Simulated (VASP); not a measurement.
# LiC6 (P6/mmm) in VASP: a series of runs, part 2 of 2

VASP 6.6.1.

## Step 4: Relaxation of shape and atoms at fixed volume, PBEsol (8.91 Å³/atom)

This run uses another cell than the first one, of 8.91 Å³/atom.

Input file INCAR:

```
PREC     = Accurate       # precision mode
ENCUT    = 600            # plane-wave cutoff, eV
EDIFF    = 1E-7           # SCF threshold, eV
ISMEAR   = 0              # smearing method
SIGMA    = 0.1            # smearing width, eV
LREAL    = F              # projectors in reciprocal space
LASPH    = T              # aspherical terms in the spheres
NELM     = 60             # most SCF steps
ALGO     = Normal         # electronic algorithm
ISIF     = 4              # what is computed and relaxed
LWAVE    = F              # write WAVECAR
LCHARG   = F              # write CHGCAR
GGA      = PS             # functional
IBRION   = 2              # ionic algorithm
NSW      = 50             # ionic steps
EDIFFG   = -0.01          # ionic threshold
```

Input file KPOINTS:

```
Automatic mesh
0
Gamma
  12 12 10
```

Input file POSCAR:

```
LiC6
1.0
    4.3574265742      0.0000000000      0.0000000000
   -2.1787132871      3.7736421084      0.0000000000
    0.0000000000      0.0000000000      3.7943784386
Li C
1 6
Direct
    0.0000000000      0.0000000000      0.0000000000
    0.0000000000      0.3335653973      0.5000000000
    0.6664346027      0.6664346027      0.5000000000
    0.3335653973      0.0000000000      0.5000000000
    0.0000000000      0.6664346027      0.5000000000
    0.3335653973      0.3335653973      0.5000000000
    0.6664346027      0.0000000000      0.5000000000
```

Potentials or basis: VASP PAW PBE potentials, release 64 (Li_sv, C).

Launch:

```console
$ cat potpaw_PBE.64/Li_sv/POTCAR potpaw_PBE.64/C/POTCAR > POTCAR
$ mpirun -np 1 vasp_std > vasp.out
```

OUTCAR:

```text
PREC = Accurate
   ENCUT = 600
   EDIFF = 1E-7
   ISMEAR = 0
   LREAL = F
   LASPH = T
   NELM = 60
   ISIF = 4
   GGA = PS
   IBRION = 2
   NSW = 50
   EDIFFG = -0.01

 ion  position               nearest neighbor table
   1  0.000  0.000  0.000-
   2  0.000  0.334  0.500-   5 1.45   6 1.45   7 1.45
   3  0.666  0.666  0.500-   6 1.45   5 1.45   7 1.45
   4  0.334  0.000  0.500-   7 1.45   6 1.45   5 1.45
   5  0.000  0.666  0.500-   2 1.45   3 1.45   4 1.45
   6  0.334  0.334  0.500-   3 1.45   2 1.45   4 1.45
   7  0.666  0.000  0.500-   4 1.45   3 1.45   2 1.45

  LATTYP: Found a hexagonal cell.
 ALAT       =     4.3574265742
 C/A-ratio  =     0.8707842517

  Lattice vectors:

 A1 = (   4.3574265742,   0.0000000000,   0.0000000000)
 A2 = (  -2.1787132871,   3.7736421084,   0.0000000000)
 A3 = (   0.0000000000,   0.0000000000,   3.7943784386)

Analysis of symmetry for initial positions (statically):
=====================================================================
 Subroutine PRICEL returns:
 Original cell was already a primitive cell.

 Routine SETGRP: Setting up the symmetry group for a
[... 187 lines left out ...]
  -------------------------------------------------------------------------------------
  Total       -4.2321524     -4.2321524     -0.9249304      0.0000000      0.0000000      0.0000000
  in kB     -108.6777035   -108.6777035    -23.7513458      0.0000000      0.0000000      0.0000000
  external PRESSURE =     -80.3689176 kB  Pullay stress =       0.0000000 kB
[... 151 lines left out ...]
--------------------------------------- Ionic step        5  -------------------------------------------

 number of electron      26.9999999 magnetization

 Free energy of the ion-electron system (eV)
  ---------------------------------------------------
  ext. energy  EPLUGINS =         0.00000000
  ---------------------------------------------------
  free energy    TOTEN  =       -60.08924024 eV

  energy without entropy =      -60.08314917  energy(sigma->0) =      -60.08619470

 E-fermi :   5.9652     XC(G=0): -10.2097

 val. band max:        5.9628943601   @ k =   0.3333   0.0833   0.3000
 cond. band min:       5.9666577241   @ k =   0.2500  -0.0000   0.1000
 fundamental gap:      0.0037633639
 Fermi energy:         5.9652181152

 k-point     1 :       0.0000    0.0000    0.0000
  band No.  band energies     occupation
      1     -41.2423      2.00000
      2     -14.6692      2.00000
      3      -7.9726      2.00000
      4      -7.9726      2.00000
      5      -7.7121      2.00000
      6      -7.7121      2.00000
[... 457 lines left out ...]
      4      -9.3303      2.00000
      5      -8.2385      2.00000
      6      -4.9193      2.00000
[... 9 lines left out ...]
     16       8.4162      0.00000
     17      10.7924      0.00000

 [... further k-points ...]

------------------------ aborting loop because EDIFF is reached ----------------------------------------

  FORCE on cell =-STRESS in cart. coord.  units (eV):
  Direction    XX          YY          ZZ          XY          YZ          ZX
  --------------------------------------------------------------------------------------
  -------------------------------------------------------------------------------------
  Total       -1.2631740     -1.2631740     -1.2665463      0.0000000     -0.0000000      0.0000000
  in kB      -32.4371223    -32.4371223    -32.5237211      0.0000000     -0.0000000      0.0000000
  external PRESSURE =     -32.4659886 kB  Pullay stress =       0.0000000 kB
[... 22 lines left out ...]
  FREE ENERGIE OF THE ION-ELECTRON SYSTEM (eV)
  ---------------------------------------------------
  free  energy   TOTEN  =       -60.0892402388 eV

  energy  without entropy=      -60.0831491683  energy(sigma->0) =      -60.08619470

 reached required accuracy - stopping structural energy minimisation
```

CONTCAR:

```text
LiC6
   1.00000000000000
     4.3244944521910504    0.0000000000000000    0.0000000000000000
    -2.1622472260955252    3.7451220541385051    0.0000000000000000
     0.0000000000000000    0.0000000000000000    3.8523887907684222
  Li              C
     1     6
Direct
     0.0000000000000000    0.0000000000000000    0.0000000000000000
     0.0000000000000000    0.3335418611527170    0.5000000000000000
     0.6664581388472831    0.6664581388472831    0.5000000000000000
     0.3335418611527169    0.0000000000000000    0.5000000000000000
     1.0000000000000000    0.6664581388472831    0.5000000000000000
     0.3335418611527170    0.3335418611527170    0.5000000000000000
     0.6664581388472831    0.0000000000000000    0.5000000000000000

  0.00000000E+00  0.00000000E+00  0.00000000E+00
  0.00000000E+00  0.00000000E+00  0.00000000E+00
  0.00000000E+00  0.00000000E+00  0.00000000E+00
  0.00000000E+00  0.00000000E+00  0.00000000E+00
  0.00000000E+00  0.00000000E+00  0.00000000E+00
  0.00000000E+00  0.00000000E+00  0.00000000E+00
  0.00000000E+00  0.00000000E+00  0.00000000E+00
```

It took 2.1 min on 1 thread of Intel Xeon 6975P-C (Granite Rapids), shared host; peak memory 0.26 GiB.

Results:

```yaml
Free_energy: -60.0892 eV
Energy_gained_by_relaxing: 3.6 meV/atom
Ionic_steps: 5
Pressure_after_relaxing: -3.2 GPa
Band_gap_on_the_k_mesh: zero (an odd number of electrons rules out a gap without spin polarisation)
```

Step by step:
```csv
step,energy change (eV),largest force (eV/Å),pressure (GPa),volume (Å³)
1,0.0000,0.0013,-8.04,62.39
2,-0.0252,0.0143,-3.25,62.39
3,-0.0252,0.0142,-3.25,62.39
4,-0.0252,0.0462,-3.24,62.39
5,-0.0253,0.0001,-3.25,62.39
```

Final structure:
```
Li C
1.0
     4.32449    0.00000    0.00000
    -2.16225    3.74512    0.00000
     0.00000    0.00000    3.85239
Li C
1 6
Direct
  0.00000 0.00000 0.00000
  0.00000 0.33354 0.50000
  0.66646 0.66646 0.50000
  0.33354 0.00000 0.50000
  0.00000 0.66646 0.50000
  0.33354 0.33354 0.50000
  0.66646 0.00000 0.50000
```

Levels at points of the mesh, in eV from the Fermi level:
| k point | band 10 | band 11 | band 12 | band 13 | band 14 | band 15 | band 16 | band 17 |
| --- | --- | --- | --- | --- | --- | --- | --- | --- |
| (0.00, 0.00, 0.00) | -4.26 | -4.26 | -1.46 | -1.46 | -1.13 | -1.13 | 0.97 | 6.33 |
| (0.50, 0.00, 0.00) | -7.52 | -6.73 | -6.31 | -3.59 | 0.30 | 2.29 | 3.61 | 4.86 |
| (0.00, 0.00, 0.50) | -4.25 | -4.25 | -2.54 | -2.54 | -1.86 | -1.86 | 5.42 | 6.71 |
| (0.50, 0.00, 0.50) | -7.50 | -7.50 | -7.40 | -4.58 | -0.53 | 4.26 | 4.30 | 5.49 |

Caveat: the cutoff is under 1.25 times the usual one of these potentials, so pressure, stress and relaxed cells hold a basis-set (Pulay) error; the PAW data sets were made with another functional, which shifts forces and pressure a little; an odd number of electrons without spin polarisation forces a metal; a magnetic or distorted state may lie lower.

## Step 5: Relaxation of shape and atoms at fixed volume, PBEsol (9.25 Å³/atom)

This run uses another cell than the first one, of 9.25 Å³/atom.

Input file INCAR:

```
SYSTEM = LiC6
PREC = Accurate
ENCUT = 600
EDIFF = 1E-6
ISMEAR = 0
SIGMA = 0.1
LREAL = .False.
LASPH = .True.
NELM = 80
ALGO = Normal
ISIF = 4
LWAVE = .False.
LCHARG = .False.
GGA = PS
IBRION = 2
NSW = 50
EDIFFG = -0.01
```

Input file KPOINTS:

```
regular mesh
0
Gamma
  12 12 10
  0 0 0
```

Input file POSCAR:

```
LiC6
1.0
    4.3765304303      0.0000000000      0.0000000000
   -2.1882652152      3.7901865331      0.0000000000
    0.0000000000      0.0000000000      3.9032620942
Li C
1 6
Direct
    0.0000000000      0.0000000000      0.0000000000
    0.0000000000      0.3335238636      0.5000000000
    0.6664761364      0.6664761364      0.5000000000
    0.3335238636      0.0000000000      0.5000000000
    0.0000000000      0.6664761364      0.5000000000
    0.3335238636      0.3335238636      0.5000000000
    0.6664761364      0.0000000000      0.5000000000
```

Launch:

```console
$ cat potpaw_PBE.64/Li_sv/POTCAR potpaw_PBE.64/C/POTCAR > POTCAR
$ mpirun -np 1 vasp_std > vasp.out
```

Wall time 2 min (1 thread of Intel Xeon 6975P-C (Granite Rapids), shared host); peak memory 0.27 GiB.

The run converged. Its results:

| Property | Result |
| --- | --- |
| Free energy | -60.0344 eV |
| Energy gained by relaxing | 6.3 meV/atom |
| Ionic steps | 5 |
| Pressure after relaxing | -4.9 GPa |
| Band gap on the k mesh | zero (an odd number of electrons rules out a gap without spin polarisation) |

The path:
| step | energy change (eV) | largest force (eV/Å) | pressure (GPa) | volume (Å³) |
| --- | --- | --- | --- | --- |
| 1 | 0.0000 | 0.0014 | -10.97 | 64.75 |
| 2 | -0.0443 | 0.0121 | -4.96 | 64.75 |
| 3 | -0.0443 | 0.0121 | -4.87 | 64.75 |
| 4 | -0.0442 | 0.0384 | -4.86 | 64.75 |
| 5 | -0.0443 | 0.0000 | -4.87 | 64.75 |

Final structure:
```
Li C
1.0
     4.33253    0.00000    0.00000
    -2.16626    3.75208    0.00000
     0.00000    0.00000    3.98295
Li C
1 6
Direct
  0.00000 0.00000 0.00000
  0.00000 0.33351 0.50000
  0.66649 0.66649 0.50000
  0.33351 0.00000 0.50000
  0.00000 0.66649 0.50000
  0.33351 0.33351 0.50000
  0.66649 0.00000 0.50000
```

Levels at points of the mesh, in eV from the Fermi level:
```
           k point  band 10  band 11  band 12  band 13  band 14  band 15  band 16  band 17
(0.00, 0.00, 0.00)    -4.24    -4.24    -1.50    -1.50    -1.19    -1.19     0.68     6.26
(0.50, 0.00, 0.00)    -7.49    -6.76    -6.36    -3.63     0.22     2.06     3.31     4.80
(0.00, 0.00, 0.50)    -4.23    -4.23    -2.41    -2.41    -1.79    -1.79     4.82     6.70
(0.50, 0.00, 0.50)    -7.47    -7.37    -7.32    -4.46    -0.47     4.30     4.34     5.45
```

Caveat: the cutoff is under 1.25 times the usual one of these potentials, so pressure, stress and relaxed cells hold a basis-set (Pulay) error; the PAW data sets were made with another functional, which shifts forces and pressure a little; an odd number of electrons without spin polarisation forces a metal; a magnetic or distorted state may lie lower.

## Step 6: Overview

```csv
task,cell,gap on the mesh (eV),pressure (GPa)
relaxation of cell and atoms,"relaxed from a = 4.307, b = 4.307, c = 3.650 Å, angles 90.0, 90.0, 120.0°, 7 atoms",none,0.0
relaxation of shape and atoms at fixed volume,"relaxed from a = 4.352, b = 4.352, c = 3.696 Å, angles 90.0, 90.0, 120.0°, 7 atoms",none,-1.8
relaxation of shape and atoms at fixed volume,"relaxed from a = 4.357, b = 4.357, c = 3.794 Å, angles 90.0, 90.0, 120.0°, 7 atoms",none,-3.2
relaxation of shape and atoms at fixed volume,"relaxed from a = 4.377, b = 4.377, c = 3.903 Å, angles 90.0, 90.0, 120.0°, 7 atoms",none,-4.9
```

Alike in all rows: level PBEsol; potentials or basis VASP PAW PBE potentials, release 64 (Li_sv, C); no spin polarisation; k mesh 12 × 12 × 10; cutoff (eV) 600; smearing gaussian 0.1 eV.

Caveats: the cutoff is under 1.25 times the usual one of these potentials, so pressure, stress and relaxed cells hold a basis-set (Pulay) error; the PAW data sets were made with another functional, which shifts forces and pressure a little; an odd number of electrons without spin polarisation forces a metal; a magnetic or distorted state may lie lower.

Absolute energies hang on the potentials; compare differences alone.

The gap in the log of VASP goes by the Fermi energy; the results here count the filled bands.